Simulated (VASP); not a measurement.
# TaRu (Cmmm) in VASP: further runs

The runs below take TaRu through single point, with PBEsol.

All numbers are computed with VASP 6.6.1; they aren't measurements. Logs are shortened: lines on timing, memory, paths and dates and some standing lists are left out, and cuts for length are marked.

**1. The cell of the first run**

It takes space group Cmmm (No. 65, orthorhombic). The conventional cell has a = 3.044 Å, b = 4.309 Å, c = 4.162 Å, α = 90.00°, β = 90.00°, γ = 90.00°. Ta (site symmetry mmm) has 8 Ru at 2.58 to 3.00 Å and 6 Ta at 2.64 to 3.04 Å within 3.4 Å. Ru (site symmetry mmm) has 8 Ta at 2.58 to 3.00 Å and 6 Ru at 2.64 to 3.04 Å within 3.4 Å.

**2. Single point, PBEsol (strain -0.080 along x and y, +0.000 along z)**

INCAR

```
PREC = Accurate
ENCUT = 520
EDIFF = 1E-6
ISMEAR = 0
SIGMA = 0.15
LREAL = False
LASPH = True
NELM = 80
ALGO = Fast
ISIF = 2
LWAVE = False
LCHARG = True
GGA = PS
LELF = True
LVHAR = True
NBANDS = 20
```

KPOINTS

```
Automatic mesh
0
Gamma
  18 18 12
```

POSCAR

```
TaRu
1.0
    1.5217922400     -2.1542839600      0.0000000000
    1.5217922400      2.1542839600      0.0000000000
    0.0000000000      0.0000000000      4.1624230000
Ta Ru
1 1
Direct
    0.5000000000      0.5000000000      0.5000000000
    0.0000000000      0.0000000000      0.0000000000
```

Potentials or basis: VASP PAW PBE potentials, release 64 (Ta_pv, Ru_pv).

Command:

```
> cat potpaw_PBE.64/Ta_pv/POTCAR potpaw_PBE.64/Ru_pv/POTCAR > POTCAR
> mpirun -np 1 vasp_std > vasp.out
```

OUTCAR:

```text
PREC = Accurate
   ENCUT = 520
   EDIFF = 1E-6
   ISMEAR = 0
   LREAL = False
   LASPH = True
   NELM = 80
   ISIF = 2
   GGA = PS

 ion  position               nearest neighbor table
   1  0.500  0.500  0.500-   2 2.58   2 2.58   2 2.58   2 2.58   2 3.00   2 3.00   2 3.00   2 3.00

   2  0.000  0.000  0.000-   1 2.58   1 2.58   1 2.58   1 2.58   1 3.00   1 3.00   1 3.00   1 3.00

  LATTYP: Found a base centered orthorhombic cell.
 ALAT       =     3.0435844800
 B/A-ratio  =     1.4156229105
 C/A-ratio  =     1.3676055412

  Lattice vectors:

 A1 = (   1.5217922400,  -2.1542839600,   0.0000000000)
 A2 = (   1.5217922400,   2.1542839600,   0.0000000000)
 A3 = (   0.0000000000,   0.0000000000,   4.1624230000)

Analysis of symmetry for initial positions (statically):
=====================================================================
 Subroutine PRICEL returns:
 Original cell was already a primitive cell.

 Routine SETGRP: Setting up the symmetry group for a
 base centered orthorhombic supercell.

 Subroutine GETGRP returns: Found  8 space group operations
 (whereof  8 operations were pure point group operations)
 out of a pool of  8 trial point group operations.

The static configuration has the point symmetry D_2h.

Analysis of symmetry for dynamics (positions and initial velocities):
=====================================================================
 Subroutine PRICEL returns:
 Original cell was already a primitive cell.

 Routine SETGRP: Setting up the symmetry group for a
 base centered orthorhombic supercell.

 Subroutine GETGRP returns: Found  8 space group operations
 (whereof  8 operations were pure point group operations)
 out of a pool of  8 trial point group operations.

The dynamic configuration has the point symmetry D_2h.

 Subroutine INISYM returns: Found  8 space group operations
 (whereof  8 operations are pure point group operations),
 and found     1 'primitive' translations

----------------------------------------------------------------------------------------

                                     Primitive cell

  volume of cell :      27.2919

  direct lattice vectors                    reciprocal lattice vectors
     1.521792240 -2.154283960  0.000000000     0.328559962 -0.232095680  0.000000000
     1.521792240  2.154283960  0.000000000     0.328559962  0.232095680  0.000000000
     0.000000000  0.000000000  4.162423000     0.000000000  0.000000000  0.240244684

  length of vectors
     2.637572938  2.637572938  4.162423000     0.402268633  0.402268633  0.240244684

  position of ions in fractional coordinates (direct lattice)
     0.500000000  0.500000000  0.500000000
     0.000000000  0.000000000  0.000000000

  ion indices of the primitive-cell ions
   primitive index   ion index
                 1           1
                 2           2

----------------------------------------------------------------------------------------

 KPOINTS: Automatic mesh

Automatic generation of k-mesh.
 Grid dimensions read from file:
 generate k-points for:   18   18   12

 Generating k-lattice:

  Cartesian coordinates                     Fractional coordinates (reciprocal lattice)
     0.018253331 -0.012894204  0.000000000     0.055555556 -0.000000000  0.000000000
     0.018253331  0.012894204  0.000000000    -0.000000000  0.055555556  0.000000000
     0.000000000  0.000000000  0.020020390     0.000000000  0.000000000  0.083333333

  Length of vectors
     0.022348257  0.022348257  0.020020390

  Shift w.r.t. Gamma in fractional coordinates (k-lattice)
     0.000000000  0.000000000  0.000000000

 Subroutine IBZKPT returns following result:
 ===========================================

 Found    637 irreducible k-points:

 Following reciprocal coordinates:
            Coordinates               Weight
  0.000000  0.000000  0.000000      1.000000
  0.055556  0.000000  0.000000      4.000000
  0.111111  0.000000  0.000000      4.000000
  0.166667 -0.000000  0.000000      4.000000
  0.222222 -0.000000  0.000000      4.000000
  0.277778  0.000000  0.000000      4.000000
[... 16 lines left out ...]
 -0.277778  0.055556  0.000000      4.000000
 -0.222222  0.055556  0.000000      4.000000
 [... further k-points ...]
   k-points           NKPTS =    637   k-points in BZ     NKDIM =    637   number of bands    NBANDS=     20
   number of dos      NEDOS =    301   number of ions     NIONS =      2
   total plane-waves  NPLWV =  12800
   dimension x,y,z NGX =    20 NGY =   20 NGZ =   32
   dimension x,y,z NGXF=    40 NGYF=   40 NGZF=   64
   ions per type =               1   1
   NGX,Y,Z   is equivalent  to a cutoff of  12.61, 12.61, 12.78 a.u.
   NGXF,Y,Z  is equivalent  to a cutoff of  25.21, 25.21, 25.56 a.u.
 SYSTEM =  unknown system
   PREC   = accura    normal or accurate (medium, high low for compatibility)
   ISTART =      0    job   : 0-new  1-cont  2-samecut
   ICHARG =      2    charge: 1-file 2-atom 10-const
   ISPIN  =      1    spin polarized calculation?
   LNONCOLLINEAR =      F non collinear calculations
   LSORBIT =      F    spin-orbit coupling
   LASPH  =      T    aspherical Exc in radial PAW
   ENCUT  =  520.0 eV  38.22 Ry    6.18 a.u.   4.90  4.90  7.74*2*pi/ulx,y,z
   NELM   =     80;   NELMIN=  2; NELMDL= -5     # of ELM steps
   EDIFF  = 0.1E-05   stopping-criterion for ELM
   LREAL  =      F    real-space projection
   EDIFFG = 0.1E-04   stopping-criterion for IOM
   NSW    =      0    number of steps for IOM
   IBRION =     -1    ionic relax: 0-MD 1-quasi-New 2-CG
   NFREE  =      0    steps in history (QN), initial steepest desc. (CG)
   ISIF   =      2    stress and relaxation
   ISYM   =      2    0-nonsym 1-usesym 2-fastsym
   POTIM  = 0.5000    time-step for ionic-motion
   TEBEG  =    0.0;   TEEND  =   0.0 temperature during run
   PSTRESS=    0.0 pullay stress
   NELECT =      25.0000    total number of electrons
   NUPDOWN=      -1.0000    fix difference up-down
   EMIN   =  10.00;   EMAX   =-10.00  energy-range for DOS
   EFERMI =   0.00;   METHOD = LEGACY
   ISMEAR =     0;   SIGMA  =   0.15  broadening in eV -4-tet -1-fermi 0-gaus
   EFERMI_NEDOS =   21; number of points for ismear=-14 and -15
   IALGO  =     68    algorithm
   IMIX   =      4    mixing-type and parameters
     AMIX     =   0.40;   BMIX     =  1.00
     AMIX_MAG =   1.60;   BMIX_MAG =  1.00
  volume/ion in A,a.u.               =      13.65        92.09
  Fermi-wavevector in a.u.,A,eV,Ry     =   1.589925  3.004523 34.393647  2.527862
  Thomas-Fermi vector in A             =   2.688699
   LORBIT       =      0    0 simple, 1 ext, 2 COOP (PROOUT), +10 PAW based schemes
   GGA     = PS    functional components
   LHFCALC =     F    Hartree Fock is set to
   AEXX    =    0.0000 exact exchange contribution
   IVDW    =     0    specifies the selected vdW correction
   LEPSILON=     F    determine dielectric tensor
   LRPA    =     F    only Hartree local field effects (RPA)
 non-spin polarized calculation
 RMM-DIIS sequential band-by-band and
 Gauss-broadening in eV      SIGMA  =   0.15
  energy-cutoff  :      520.00
  volume of cell :       27.29
 maximum number of plane-waves:       754
   NGX =  9   NGY =  9   NGZ = 15

 number of electron      24.9999995 magnetization

 Free energy of the ion-electron system (eV)
  ---------------------------------------------------
  ext. energy  EPLUGINS =         0.00000000
  ---------------------------------------------------
  free energy    TOTEN  =       -22.46293060 eV

  energy without entropy =      -22.44065120  energy(sigma->0) =      -22.45179090

 E-fermi :  10.7462     XC(G=0): -14.2374

 val. band max:       10.7447070533   @ k =   0.3889   0.0556   0.4167
 cond. band min:      10.7470035903   @ k =   0.2778   0.0556   0.0000
 fundamental gap:      0.0022965370
 Fermi energy:        10.7461819926

 k-point     1 :       0.0000    0.0000    0.0000
  band No.  band energies     occupation
      1     -32.3402      2.00000
      2     -31.9698      2.00000
      3     -31.6646      2.00000
      4     -23.4569      2.00000
      5     -22.6100      2.00000
      6     -22.2923      2.00000
[... 12 lines left out ...]
     19      21.3054      0.00000
     20      23.3753      0.00000

 k-point     2 :       0.0556    0.0000    0.0000
  band No.  band energies     occupation
      1     -32.3358      2.00000
      2     -31.9806      2.00000
      3     -31.6770      2.00000
      4     -23.4540      2.00000
      5     -22.6437      2.00000
      6     -22.3231      2.00000
[... 12 lines left out ...]
     19      21.3116      0.00000
     20      23.5986      0.00000

 k-point     3 :       0.1111    0.0000    0.0000
  band No.  band energies     occupation
      1     -32.3230      2.00000
      2     -32.0161      2.00000
      3     -31.7082      2.00000
      4     -23.4456      2.00000
      5     -22.7659      2.00000
      6     -22.3839      2.00000
[... 12 lines left out ...]
     19      23.8162      0.00000
     20      24.4188      0.00000

 k-point     4 :       0.1667   -0.0000    0.0000
  band No.  band energies     occupation
      1     -32.3033      2.00000
      2     -32.0815      2.00000
      3     -31.7439      2.00000
      4     -23.4326      2.00000
      5     -22.9914      2.00000
      6     -22.4310      2.00000
[... 12 lines left out ...]
     19      21.3030      0.00000
     20      23.3085      0.00000

 k-point     5 :       0.2222   -0.0000    0.0000
  band No.  band energies     occupation
      1     -32.2791      2.00000
      2     -32.1751      2.00000
      3     -31.7730      2.00000
      4     -23.4167      2.00000
      5     -23.2827      2.00000
      6     -22.4625      2.00000
[... 12 lines left out ...]
     19      21.3102      0.00000
     20      22.5540      0.00000
[... 353 lines left out ...]
      6     -22.5430      2.00000
[... 12 lines left out ...]
     19      22.9922      0.00000
     20      24.0239      0.00000

 k-point    22 :      -0.3333    0.0556    0.0000
  band No.  band energies     occupation
      1     -32.3701      2.00000
      2     -32.2350      2.00000
      3     -31.8210      2.00000
      4     -23.8218      2.00000
      5     -23.3684      2.00000
      6     -22.5237      2.00000
[... 12 lines left out ...]
     19      22.7991      0.00000
     20      23.8926      0.00000

 k-point    23 :      -0.2778    0.0556    0.0000
  band No.  band energies     occupation
      1     -32.2611      2.00000
      2     -32.2599      2.00000
      3     -31.8088      2.00000
      4     -23.5335      2.00000
      5     -23.3840      2.00000
      6     -22.5057      2.00000
[... 12 lines left out ...]
     19      21.4634      0.00000
     20      22.2723      0.00000

 k-point    24 :      -0.2222    0.0556    0.0000
  band No.  band energies     occupation
      1     -32.2851      2.00000
      2     -32.1518      2.00000
      3     -31.7907      2.00000
      4     -23.4017      2.00000
      5     -23.2228      2.00000
      6     -22.4895      2.00000
[... 12 lines left out ...]
     19      21.3021      0.00000
     20      23.0078      0.00000

 [... further k-points ...]

------------------------ aborting loop because EDIFF is reached ----------------------------------------

  FORCE on cell =-STRESS in cart. coord.  units (eV):
  Direction    XX          YY          ZZ          XY          YZ          ZX
  --------------------------------------------------------------------------------------
  -------------------------------------------------------------------------------------
  Total        7.3767148      8.5022144      6.4024530     -0.0000000      0.0000000      0.0000000
  in kB      433.0510071    499.1236103    375.8568393     -0.0000000      0.0000000      0.0000000
  external PRESSURE =     436.0104856 kB  Pullay stress =       0.0000000 kB

 VOLUME and BASIS-vectors are now :
 -----------------------------------------------------------------------------
  energy-cutoff  :      520.00
  volume of cell :       27.29
      direct lattice vectors                 reciprocal lattice vectors
     1.521792240 -2.154283960  0.000000000     0.328559962 -0.232095680  0.000000000
     1.521792240  2.154283960  0.000000000     0.328559962  0.232095680  0.000000000
     0.000000000  0.000000000  4.162423000     0.000000000  0.000000000  0.240244684

 POSITION                                       TOTAL-FORCE (eV/Angst)
 -----------------------------------------------------------------------------------
      1.52179      0.00000      2.08121        -0.000000     -0.000000      0.000000
      0.00000      0.00000      0.00000         0.000000      0.000000      0.000000
 -----------------------------------------------------------------------------------
    total drift:                                0.000000      0.000000      0.000000

  FREE ENERGIE OF THE ION-ELECTRON SYSTEM (eV)
  ---------------------------------------------------
  free  energy   TOTEN  =       -22.4629306015 eV

  energy  without entropy=      -22.4406512011  energy(sigma->0) =      -22.45179090
```

It took 3.4 min on 1 thread of Intel Xeon 6975P-C, shared host; peak memory 0.43 GiB.

What came out:

```
Free energy : -22.4629 eV
Pressure    : 43.6 GPa
```

Caveat: the cell differs from its parent crystal (strain -0.080 along x and y, +0.000 along z); the PAW data sets were made with another functional, which shifts forces and pressure a little; spin-orbit coupling is left out, which moves the levels of the heavy elements.

**3. Single point, PBEsol (strain -0.080 along x and y, +0.040 along z)**

INCAR

```
ALGO = Fast
EDIFF = 1E-7
ENCUT = 520
GGA = PS
ISIF = 2
ISMEAR = 0
LASPH = True
LCHARG = False
LREAL = False
LWAVE = False
NBANDS = 20
NELM = 100
PREC = Accurate
SIGMA = 0.15
```

KPOINTS

```
k-points
0
Gamma
  18 18 12
```

Changes to POSCAR since step 2:

```diff
@@ -4,3 +4,3 @@
     1.5217922400      2.1542839600      0.0000000000
-    0.0000000000      0.0000000000      4.1624230000
+    0.0000000000      0.0000000000      4.3289199200
 Ta Ru
```

Potentials or basis: VASP PAW PBE potentials, release 64 (Ta_pv, Ru_pv).

Command:

```
> cat potpaw_PBE.64/Ta_pv/POTCAR potpaw_PBE.64/Ru_pv/POTCAR > POTCAR
> mpirun -np 1 vasp_std > vasp.out
```

OUTCAR:

```text
EDIFF = 1E-7
   ENCUT = 520
   GGA = PS
   ISIF = 2
   ISMEAR = 0
   LASPH = True
   LREAL = False
   NELM = 100
   PREC = Accurate

 ion  position               nearest neighbor table
   1  0.500  0.500  0.500-   2 2.65   2 2.65   2 2.65   2 2.65   2 3.05   2 3.05   2 3.05   2 3.05

   2  0.000  0.000  0.000-   1 2.65   1 2.65   1 2.65   1 2.65   1 3.05   1 3.05   1 3.05   1 3.05

  LATTYP: Found a base centered orthorhombic cell.
 ALAT       =     3.0435844800
 B/A-ratio  =     1.4156229105
 C/A-ratio  =     1.4223097629

  Lattice vectors:

[... 191 lines left out ...]
      4     -24.0467      2.00000
      5     -23.1884      2.00000
      6     -22.8772      2.00000
[... 541 lines left out ...]
     19      20.7153      0.00000
     20      21.5484      0.00000

 [... further k-points ...]
[... 5 lines left out ...]
  --------------------------------------------------------------------------------------
  -------------------------------------------------------------------------------------
  Total        4.8740828      7.0140659      2.4921072      0.0000000      0.0000000      0.0000000
  in kB      275.1285251    395.9246705    140.6725756      0.0000000      0.0000000      0.0000000
  external PRESSURE =     270.5752571 kB  Pullay stress =       0.0000000 kB

 VOLUME and BASIS-vectors are now :
 -----------------------------------------------------------------------------
  energy-cutoff  :      520.00
  volume of cell :       28.38
      direct lattice vectors                 reciprocal lattice vectors
     1.521792240 -2.154283960  0.000000000     0.328559962 -0.232095680  0.000000000
     1.521792240  2.154283960  0.000000000     0.328559962  0.232095680  0.000000000
     0.000000000  0.000000000  4.328919920     0.000000000  0.000000000  0.231004504

 POSITION                                       TOTAL-FORCE (eV/Angst)
 -----------------------------------------------------------------------------------
      1.52179      0.00000      2.16446         0.000000      0.000000      0.000000
      0.00000      0.00000      0.00000        -0.000000      0.000000      0.000000
 -----------------------------------------------------------------------------------
    total drift:                                0.000000      0.000000      0.000000

  FREE ENERGIE OF THE ION-ELECTRON SYSTEM (eV)
  ---------------------------------------------------
  free  energy   TOTEN  =       -22.6356381977 eV

  energy  without entropy=      -22.6102741551  energy(sigma->0) =      -22.62295618
```

stdout:

```text
POSCAR found type information on POSCAR TaRu
 POSCAR found :  2 types and       2 ions
 scaLAPACK will be used
 -----------------------------------------------------------------------------
|                                                                             |
|                                                                             |
|     You enforced a specific xc type in the INCAR file but a different       |
|     I HOPE YOU KNOW WHAT YOU ARE DOING!                                     |
|                                                                             |
 -----------------------------------------------------------------------------

 LDA part: xc-table for (Slater+PW92), standard interpolation
 POSCAR, INCAR and KPOINTS ok, starting setup
 FFT: planning ... GRIDC
 FFT: planning ... GRID_SOFT
 FFT: planning ... GRID
 WAVECAR not read
 entering main loop
WARNING in EDDRMM: call to ZHEGV failed, returncode =   6  3     19
```

Wall time 4.8 min (1 thread of Intel Xeon 6975P-C, shared host); peak memory 0.44 GiB.

Results:

```
Free energy : -22.6356 eV
Pressure    : 27.1 GPa
```

Caveat: the cell differs from its parent crystal (strain -0.080 along x and y, +0.040 along z); the PAW data sets were made with another functional, which shifts forces and pressure a little; spin-orbit coupling is left out, which moves the levels of the heavy elements.

(Part 1 of 2 ends here.)
